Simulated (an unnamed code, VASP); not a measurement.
# Two plane-wave programs on MgZr (an interface model)

```
Zr Mg
1.0
     3.18343    0.00000    0.00000
    -1.59172    2.75693    0.00000
     0.00000    0.00000   20.53758
Zr Mg
4 4
Cartesian
  1.5917 0.9190 0.5477
  0.0000 1.8380 3.0758
  1.5917 0.9190 5.6373
  0.0000 1.8380 8.1653
  1.5917 0.9190 10.7731
  0.0000 1.8380 13.3466
  1.5917 0.9190 15.9040
  0.0000 1.8380 18.4776
```

Alike in both runs: functional PBEsol; k mesh 12 × 12 × 2; occupations gaussian, width 0.1 eV; no spin polarisation.

The unnamed code relaxed the structure, and its values are those at the end. VASP's run is a single point on that final structure, the one shown.

```csv
,VASP,unnamed code
version,VASP 6.6.1,unnamed code
potentials or method,"VASP PAW PBE potentials, release 64 (Zr_sv, Mg)","scalar-relativistic, plane waves, PAW"
plane-wave cutoff (eV),520,420
valence electrons in the cell,56,88
```

```tsv
	VASP	unnamed code	unnamed code less VASP
gap on the k mesh at the Fermi level (eV)	none	none	-
pressure (GPa)	-0.3	-0.4	0.00
```

A gap of «none» marks a metal or a gap that the smearing closes. The two sets of potentials don't hold the same shells in valence.

Caveats: the PAW data sets were made with another functional, which shifts forces and pressure a little (VASP).
